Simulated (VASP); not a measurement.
# YbSe (Fm-3m) in VASP: single point with r2SCAN+U

Aim: the single point of YbSe with r2SCAN+U.

Program: VASP 6.6.1. These are calculated values, not measurements. Logs are shortened: lines on timing, memory, paths and dates and some standing lists are left out, and cuts for length are marked.

**1. The cell of the first run**

Symmetry: Fm-3m, No. 225, cubic system. The conventional cell has a = 5.704 Å, b = 5.704 Å, c = 5.704 Å, α = 90.00°, β = 90.00°, γ = 90.00°. Se (site symmetry m-3m) has 6 Yb at 2.85 Å within 3.8 Å. Within 3.8 Å of Yb (site symmetry m-3m) lie 6 Se at 2.85 Å.

**2. Single point, r2SCAN+U**

POSCAR reads:

```
YbSe
1.0
    2.8520612700      2.8520612700      5.7041225500
    5.7041225500      2.8520612700      2.8520612700
    2.8520612700      5.7041225500      2.8520612700
Se Yb
2 2
Direct
    0.2500000000      0.2500000000      0.2500000000
    0.7500000000      0.7500000000      0.7500000000
    0.0000000000      0.0000000000      0.0000000000
    0.5000000000      0.5000000000      0.5000000000
```

INCAR.step1 reads:

```
SYSTEM = YbSe
ALGO = Normal ; EDIFF = 1E-4
ENCUT = 520 ; GGA = PE
ISMEAR = -1 ; LASPH = .TRUE.
LCHARG = .FALSE. ; LDAU = .TRUE.
LDAUJ = 0 0.99 ; LDAUL = -1 3
LDAUTYPE = 1 ; LDAUU = 0 7.1
LMAXMIX = 6 ; LREAL = .FALSE.
LWAVE = .TRUE. ; NBANDS = 38
NELM = 150 ; PREC = Accurate
SIGMA = 0.1
```

INCAR.step2 reads:

```
SYSTEM = YbSe
ALGO = Normal ; EDIFF = 1E-6
ENCUT = 520 ; ISIF = 2
ISMEAR = -1 ; ISTART = 1
LASPH = .TRUE. ; LCHARG = .FALSE.
LDAU = .TRUE. ; LDAUJ = 0 0.99
LDAUL = -1 3 ; LDAUPRINT = 1
LDAUTYPE = 1 ; LDAUU = 0 7.1
LMAXMIX = 6 ; LMIXTAU = .TRUE.
LREAL = .FALSE. ; LWAVE = .FALSE.
METAGGA = R2SCAN ; NBANDS = 38
NELM = 150 ; PREC = Accurate
SIGMA = 0.1
```

KPOINTS reads:

```
k-points
0
G
  6 6 6
  0 0 0
```

Potentials or basis: VASP PAW PBE potentials, release 64 (Se, Yb).

Launch:

```sh
$ cat potpaw_PBE.64/Se/POTCAR potpaw_PBE.64/Yb/POTCAR > POTCAR
$ cp INCAR.step1 INCAR
$ mpirun -np 1 vasp_std > vasp.out
$ cp INCAR.step2 INCAR
$ mpirun -np 1 vasp_std > vasp.out
```

OUTCAR:

```text
SYSTEM = YbSe
   EDIFF = 1E-6
   ENCUT = 520
   ISIF = 2
   ISMEAR = -1
   ISTART = 1
   LASPH = .TRUE.
   LREAL = .FALSE.
   METAGGA = R2SCAN
   NELM = 150
   PREC = Accurate

 ion  position               nearest neighbor table
   1  0.250  0.250  0.250-   3 2.85   3 2.85   3 2.85   4 2.85   4 2.85   4 2.85
   2  0.750  0.750  0.750-   4 2.85   4 2.85   4 2.85   3 2.85   3 2.85   3 2.85
   3  0.000  0.000  0.000-   2 2.85   2 2.85   2 2.85   1 2.85   1 2.85   1 2.85
   4  0.500  0.500  0.500-   1 2.85   1 2.85   1 2.85   2 2.85   2 2.85   2 2.85

  LATTYP: Found a trigonal (rhomboedric) cell.
 ALAT       =     6.9860948348
 COS(alpha) =     0.8333333326

  Lattice vectors:

 A1 = (   2.8520612700,   2.8520612700,   5.7041225500)
 A2 = (   5.7041225500,   2.8520612700,   2.8520612700)
 A3 = (   2.8520612700,   5.7041225500,   2.8520612700)

Analysis of symmetry for initial positions (statically):
=====================================================================
 Subroutine PRICEL returns following result:

  LATTYP: Found a face centered cubic cell.
 ALAT       =     5.7041225600

  Lattice vectors:

 A1 = (  -2.8520612800,   2.8520612800,   0.0000000000)
 A2 = (  -0.0000000000,   2.8520612800,  -2.8520612800)
 A3 = (  -2.8520612750,   0.0000000050,  -2.8520612750)

   2 primitive cells build up your supercell.

 Routine SETGRP: Setting up the symmetry group for a
 trigonal (rhombohedral) supercell.

 Subroutine GETGRP returns: Found 12 space group operations
 (whereof 12 operations were pure point group operations)
 out of a pool of 12 trial point group operations.

The static configuration has the point symmetry D_3d.

Analysis of symmetry for dynamics (positions and initial velocities):
=====================================================================
 Subroutine PRICEL returns following result:

  LATTYP: Found a face centered cubic cell.
 ALAT       =     5.7041225600

  Lattice vectors:

 A1 = (  -2.8520612800,   2.8520612800,   0.0000000000)
 A2 = (  -0.0000000000,   2.8520612800,  -2.8520612800)
 A3 = (  -2.8520612750,   0.0000000050,  -2.8520612750)

   2 primitive cells build up your supercell.

 Routine SETGRP: Setting up the symmetry group for a
 trigonal (rhombohedral) supercell.

 Subroutine GETGRP returns: Found 12 space group operations
 (whereof 12 operations were pure point group operations)
 out of a pool of 12 trial point group operations.

The dynamic configuration has the point symmetry D_3d.

 Subroutine INISYM returns: Found 12 space group operations
 (whereof 12 operations are pure point group operations),
 and found     2 'primitive' translations

----------------------------------------------------------------------------------------

[... 161 lines left out ...]
  o =  0.9872  v =  0.0000  0.0000  0.0000  0.0000  0.0000  0.0000  0.0000 -0.0020  1.0000 -0.0015  0.0025 -0.0015 -0.0000  0.0020      0.0000  0.0000  0.0000  0.0000  0.0000  0.0000  0.0000  0.0000  0.0000  0.0000  0.0000  0.0000  0.0000  0.0000
  o =  0.9884  v =  0.2222  0.0000 -0.0246  0.1079 -0.6310 -0.6018 -0.4220  0.0000  0.0000  0.0000  0.0000  0.0000  0.0000  0.0000      0.0000  0.0000  0.0000  0.0000  0.0000  0.0000  0.0000  0.0000  0.0000  0.0000  0.0000  0.0000  0.0000  0.0000
  o =  0.9884  v =  0.0000  0.0000  0.0000  0.0000  0.0000  0.0000  0.0000  0.2222  0.0000 -0.0246  0.1079 -0.6310 -0.6018 -0.4220      0.0000  0.0000  0.0000  0.0000  0.0000  0.0000  0.0000  0.0000  0.0000  0.0000  0.0000  0.0000  0.0000  0.0000
  o =  0.9884  v =  0.4553  0.0000 -0.6398  0.1232 -0.1088  0.5270 -0.2803  0.0000  0.0000  0.0000  0.0000  0.0000  0.0000  0.0000      0.0000  0.0000  0.0000  0.0000  0.0000  0.0000  0.0000  0.0000  0.0000  0.0000  0.0000  0.0000  0.0000  0.0000
  o =  0.9884  v =  0.0000  0.0000  0.0000  0.0000  0.0000  0.0000  0.0000  0.4553  0.0000 -0.6398  0.1232 -0.1088  0.5270 -0.2803      0.0000  0.0000  0.0000  0.0000  0.0000  0.0000  0.0000  0.0000  0.0000  0.0000  0.0000  0.0000  0.0000  0.0000
  o =  0.9885  v =  0.3536  0.0000 -0.4564  0.0000  0.4564 -0.5774  0.3536  0.0000  0.0000  0.0000  0.0000  0.0000  0.0000  0.0000      0.0000  0.0000  0.0000  0.0000  0.0000  0.0000  0.0000  0.0000  0.0000  0.0000  0.0000  0.0000  0.0000  0.0000
  o =  0.9885  v =  0.0000  0.0000  0.0000  0.0000  0.0000  0.0000  0.0000  0.3536  0.0000 -0.4564  0.0000  0.4564 -0.5774  0.3536      0.0000  0.0000  0.0000  0.0000  0.0000  0.0000  0.0000  0.0000  0.0000  0.0000  0.0000  0.0000  0.0000  0.0000
  o =  0.9886  v = -0.4564 -0.0043 -0.3536  0.5773 -0.3536 -0.0000  0.4564  0.0000  0.0000  0.0000  0.0000  0.0000  0.0000  0.0000      0.0000  0.0000  0.0000  0.0000  0.0000  0.0000  0.0000  0.0000  0.0000  0.0000  0.0000  0.0000  0.0000  0.0000
  o =  0.9886  v =  0.0000  0.0000  0.0000  0.0000  0.0000  0.0000  0.0000 -0.4564 -0.0043 -0.3536  0.5773 -0.3536 -0.0000  0.4564      0.0000  0.0000  0.0000  0.0000  0.0000  0.0000  0.0000  0.0000  0.0000  0.0000  0.0000  0.0000  0.0000  0.0000
  o =  0.9888  v =  0.0000  0.0000  0.0000  0.0000  0.0000  0.0000  0.0000 -0.1598  0.0000 -0.3137 -0.7947 -0.3957  0.0187  0.2960      0.0000  0.0000  0.0000  0.0000  0.0000  0.0000  0.0000  0.0000  0.0000  0.0000  0.0000  0.0000  0.0000  0.0000
  o =  0.9888  v = -0.1598  0.0000 -0.3137 -0.7947 -0.3957  0.0187  0.2960  0.0000  0.0000  0.0000  0.0000  0.0000  0.0000  0.0000      0.0000  0.0000  0.0000  0.0000  0.0000  0.0000  0.0000  0.0000  0.0000  0.0000  0.0000  0.0000  0.0000  0.0000
  o =  0.9888  v =  0.0000  0.0000  0.0000  0.0000  0.0000  0.0000  0.0000 -0.6200  0.0000 -0.3978 -0.0911  0.3165 -0.1627 -0.5678      0.0000  0.0000  0.0000  0.0000  0.0000  0.0000  0.0000  0.0000  0.0000  0.0000  0.0000  0.0000  0.0000  0.0000
  o =  0.9888  v = -0.6200  0.0000 -0.3978 -0.0911  0.3165 -0.1627 -0.5678  0.0000  0.0000  0.0000  0.0000  0.0000  0.0000  0.0000      0.0000  0.0000  0.0000  0.0000  0.0000  0.0000  0.0000  0.0000  0.0000  0.0000  0.0000  0.0000  0.0000  0.0000

atom =   4  type =  2  l = 3

 onsite density matrix

spin component  1

  0.9886  0.0000  0.0002  0.0000  0.0000  0.0000  0.0001
  0.0000  0.9872  0.0000 -0.0000  0.0000 -0.0000 -0.0000
  0.0002  0.0000  0.9886  0.0001 -0.0000  0.0001 -0.0000
  0.0000 -0.0000  0.0001  0.9888  0.0001 -0.0000 -0.0000
  0.0000  0.0000 -0.0000  0.0001  0.9886 -0.0001 -0.0002
  0.0000 -0.0000  0.0001 -0.0000 -0.0001  0.9884  0.0000
  0.0001 -0.0000 -0.0000 -0.0000 -0.0002  0.0000  0.9886

spin component  2

  0.9886  0.0000  0.0002  0.0000  0.0000  0.0000  0.0001
  0.0000  0.9872  0.0000 -0.0000  0.0000 -0.0000 -0.0000
  0.0002  0.0000  0.9886  0.0001 -0.0000  0.0001 -0.0000
  0.0000 -0.0000  0.0001  0.9888  0.0001 -0.0000 -0.0000
  0.0000  0.0000 -0.0000  0.0001  0.9886 -0.0001 -0.0002
  0.0000 -0.0000  0.0001 -0.0000 -0.0001  0.9884  0.0000
  0.0001 -0.0000 -0.0000 -0.0000 -0.0002  0.0000  0.9886

 occupancies and eigenvectors

  o =  0.9872  v = -0.0020  1.0000 -0.0015  0.0025 -0.0015 -0.0000  0.0020  0.0000  0.0000  0.0000  0.0000  0.0000  0.0000  0.0000      0.0000  0.0000  0.0000  0.0000  0.0000  0.0000  0.0000  0.0000  0.0000  0.0000  0.0000  0.0000  0.0000  0.0000
  o =  0.9872  v =  0.0000  0.0000  0.0000  0.0000  0.0000  0.0000  0.0000 -0.0020  1.0000 -0.0015  0.0025 -0.0015 -0.0000  0.0020      0.0000  0.0000  0.0000  0.0000  0.0000  0.0000  0.0000  0.0000  0.0000  0.0000  0.0000  0.0000  0.0000  0.0000
  o =  0.9884  v = -0.1812  0.0000 -0.0318 -0.0966  0.6189  0.6458  0.3957  0.0000  0.0000  0.0000  0.0000  0.0000  0.0000  0.0000      0.0000  0.0000  0.0000  0.0000  0.0000  0.0000  0.0000  0.0000  0.0000  0.0000  0.0000  0.0000  0.0000  0.0000
  o =  0.9884  v =  0.0000  0.0000  0.0000  0.0000  0.0000  0.0000  0.0000 -0.1812  0.0000 -0.0318 -0.0966  0.6189  0.6458  0.3957      0.0000  0.0000  0.0000  0.0000  0.0000  0.0000  0.0000  0.0000  0.0000  0.0000  0.0000  0.0000  0.0000  0.0000
  o =  0.9884  v = -0.4731  0.0000  0.6395 -0.1322  0.1639 -0.4720  0.3164  0.0000  0.0000  0.0000  0.0000  0.0000  0.0000  0.0000      0.0000  0.0000  0.0000  0.0000  0.0000  0.0000  0.0000  0.0000  0.0000  0.0000  0.0000  0.0000  0.0000  0.0000
  o =  0.9884  v =  0.0000  0.0000  0.0000  0.0000  0.0000  0.0000  0.0000 -0.4731  0.0000  0.6395 -0.1322  0.1639 -0.4720  0.3164      0.0000  0.0000  0.0000  0.0000  0.0000  0.0000  0.0000  0.0000  0.0000  0.0000  0.0000  0.0000  0.0000  0.0000
  o =  0.9885  v =  0.3536  0.0000 -0.4564 -0.0000  0.4564 -0.5774  0.3536  0.0000  0.0000  0.0000  0.0000  0.0000  0.0000  0.0000      0.0000  0.0000  0.0000  0.0000  0.0000  0.0000  0.0000  0.0000  0.0000  0.0000  0.0000  0.0000  0.0000  0.0000
  o =  0.9885  v =  0.0000  0.0000  0.0000  0.0000  0.0000  0.0000  0.0000  0.3536  0.0000 -0.4564 -0.0000  0.4564 -0.5774  0.3536      0.0000  0.0000  0.0000  0.0000  0.0000  0.0000  0.0000  0.0000  0.0000  0.0000  0.0000  0.0000  0.0000  0.0000
  o =  0.9886  v = -0.4564 -0.0043 -0.3536  0.5773 -0.3536 -0.0000  0.4564  0.0000  0.0000  0.0000  0.0000  0.0000  0.0000  0.0000      0.0000  0.0000  0.0000  0.0000  0.0000  0.0000  0.0000  0.0000  0.0000  0.0000  0.0000  0.0000  0.0000  0.0000
  o =  0.9886  v =  0.0000  0.0000  0.0000  0.0000  0.0000  0.0000  0.0000 -0.4564 -0.0043 -0.3536  0.5773 -0.3536 -0.0000  0.4564      0.0000  0.0000  0.0000  0.0000  0.0000  0.0000  0.0000  0.0000  0.0000  0.0000  0.0000  0.0000  0.0000  0.0000
  o =  0.9888  v =  0.0000  0.0000  0.0000  0.0000  0.0000  0.0000  0.0000 -0.1069 -0.0000 -0.2791 -0.7842 -0.4209  0.0323  0.3428      0.0000  0.0000  0.0000  0.0000  0.0000  0.0000  0.0000  0.0000  0.0000  0.0000  0.0000  0.0000  0.0000  0.0000
  o =  0.9888  v = -0.1069 -0.0000 -0.2791 -0.7842 -0.4209  0.0323  0.3428  0.0000  0.0000  0.0000  0.0000  0.0000  0.0000  0.0000      0.0000  0.0000  0.0000  0.0000  0.0000  0.0000  0.0000  0.0000  0.0000  0.0000  0.0000  0.0000  0.0000  0.0000
  o =  0.9888  v =  0.0000  0.0000  0.0000  0.0000  0.0000  0.0000  0.0000 -0.6313  0.0000 -0.4229 -0.1578  0.2820 -0.1605 -0.5408      0.0000  0.0000  0.0000  0.0000  0.0000  0.0000  0.0000  0.0000  0.0000  0.0000  0.0000  0.0000  0.0000  0.0000
  o =  0.9888  v = -0.6313  0.0000 -0.4229 -0.1578  0.2820 -0.1605 -0.5408  0.0000  0.0000  0.0000  0.0000  0.0000  0.0000  0.0000      0.0000  0.0000  0.0000  0.0000  0.0000  0.0000  0.0000  0.0000  0.0000  0.0000  0.0000  0.0000  0.0000  0.0000

 number of electron      59.9999993 magnetization

 Free energy of the ion-electron system (eV)
  ---------------------------------------------------
  ext. energy  EPLUGINS =         0.00000000
  ---------------------------------------------------
  free energy    TOTEN  =      -107.21842527 eV

  energy without entropy =     -107.21024681  energy(sigma->0) =     -107.21433604

 E-fermi :   3.8394     XC(G=0): -11.0481

 val. band max:        3.5076022421   @ k =   0.0000   0.0000   0.0000
 cond. band min:       3.9520929724   @ k =   0.5000   0.5000   0.0000
 fundamental gap:      0.4444907303
 Fermi energy:         3.8394120242

 k-point     1 :       0.0000    0.0000    0.0000
  band No.  band energies     occupation
      1     -47.7882      2.00000
      2     -47.7816      2.00000
      3     -20.0084      2.00000
      4     -19.7545      2.00000
      5     -19.7545      2.00000
      6     -19.7397      2.00000
[... 973 lines left out ...]
     37       9.9349      0.00000
     38      10.1877      0.00000

 [... further k-points ...]
[... 5 lines left out ...]
  --------------------------------------------------------------------------------------
  -------------------------------------------------------------------------------------
  Total        3.7954065      3.7954065      3.7954065     -0.0033907     -0.0033907     -0.0033907
  in kB       65.5288169     65.5288169     65.5288169     -0.0585414     -0.0585414     -0.0585414
  external PRESSURE =      65.5288169 kB  Pullay stress =       0.0000000 kB

 VOLUME and BASIS-vectors are now :
 -----------------------------------------------------------------------------
  energy-cutoff  :      520.00
  volume of cell :       92.80
      direct lattice vectors                 reciprocal lattice vectors
     2.852061270  2.852061270  5.704122550    -0.087655901 -0.087655901  0.262967702
     5.704122550  2.852061270  2.852061270     0.262967702 -0.087655901 -0.087655901
     2.852061270  5.704122550  2.852061270    -0.087655901  0.262967702 -0.087655901

 POSITION                                       TOTAL-FORCE (eV/Angst)
 -----------------------------------------------------------------------------------
      2.85206      2.85206      2.85206         0.000000     -0.000000     -0.000000
      8.55618      8.55618      8.55618        -0.000000      0.000000      0.000000
      0.00000      0.00000      0.00000         0.000000      0.000000      0.000000
      5.70412      5.70412      5.70412        -0.000000     -0.000000      0.000000
 -----------------------------------------------------------------------------------
    total drift:                               -0.000000      0.000000      0.000000

  FREE ENERGIE OF THE ION-ELECTRON SYSTEM (eV)
  ---------------------------------------------------
  free  energy   TOTEN  =      -107.2184252696 eV

  energy  without entropy=     -107.2102468094  energy(sigma->0) =     -107.21433604
```

Run time: 29 min. Hardware: 1 thread of Intel Xeon Platinum 8375C at 2.90GHz (Ice Lake), shared host; peak memory 0.5 GiB.

Results:

| Property | Result |
| --- | --- |
| Free energy | -107.2184 eV |
| Pressure | 6.6 GPa |
| Band gap on the k mesh | 0.44 eV |

Eigenvalues of the final occupation matrices:
| site | spin | trace | eigenvalues |
| --- | --- | --- | --- |
| site 3 f | 1 | 6.92 | 0.99 0.99 0.99 0.99 0.99 0.99 0.99 |
| site 3 f | 2 | 6.92 | 0.99 0.99 0.99 0.99 0.99 0.99 0.99 |
| site 4 f | 1 | 6.92 | 0.99 0.99 0.99 0.99 0.99 0.99 0.99 |
| site 4 f | 2 | 6.92 | 0.99 0.99 0.99 0.99 0.99 0.99 0.99 |

Caveat: the cell stands under pressure; the PAW data sets were made with another functional, which shifts forces and pressure a little; spin-orbit coupling is left out, which moves the levels of the heavy elements. A k mesh can miss the band edges.
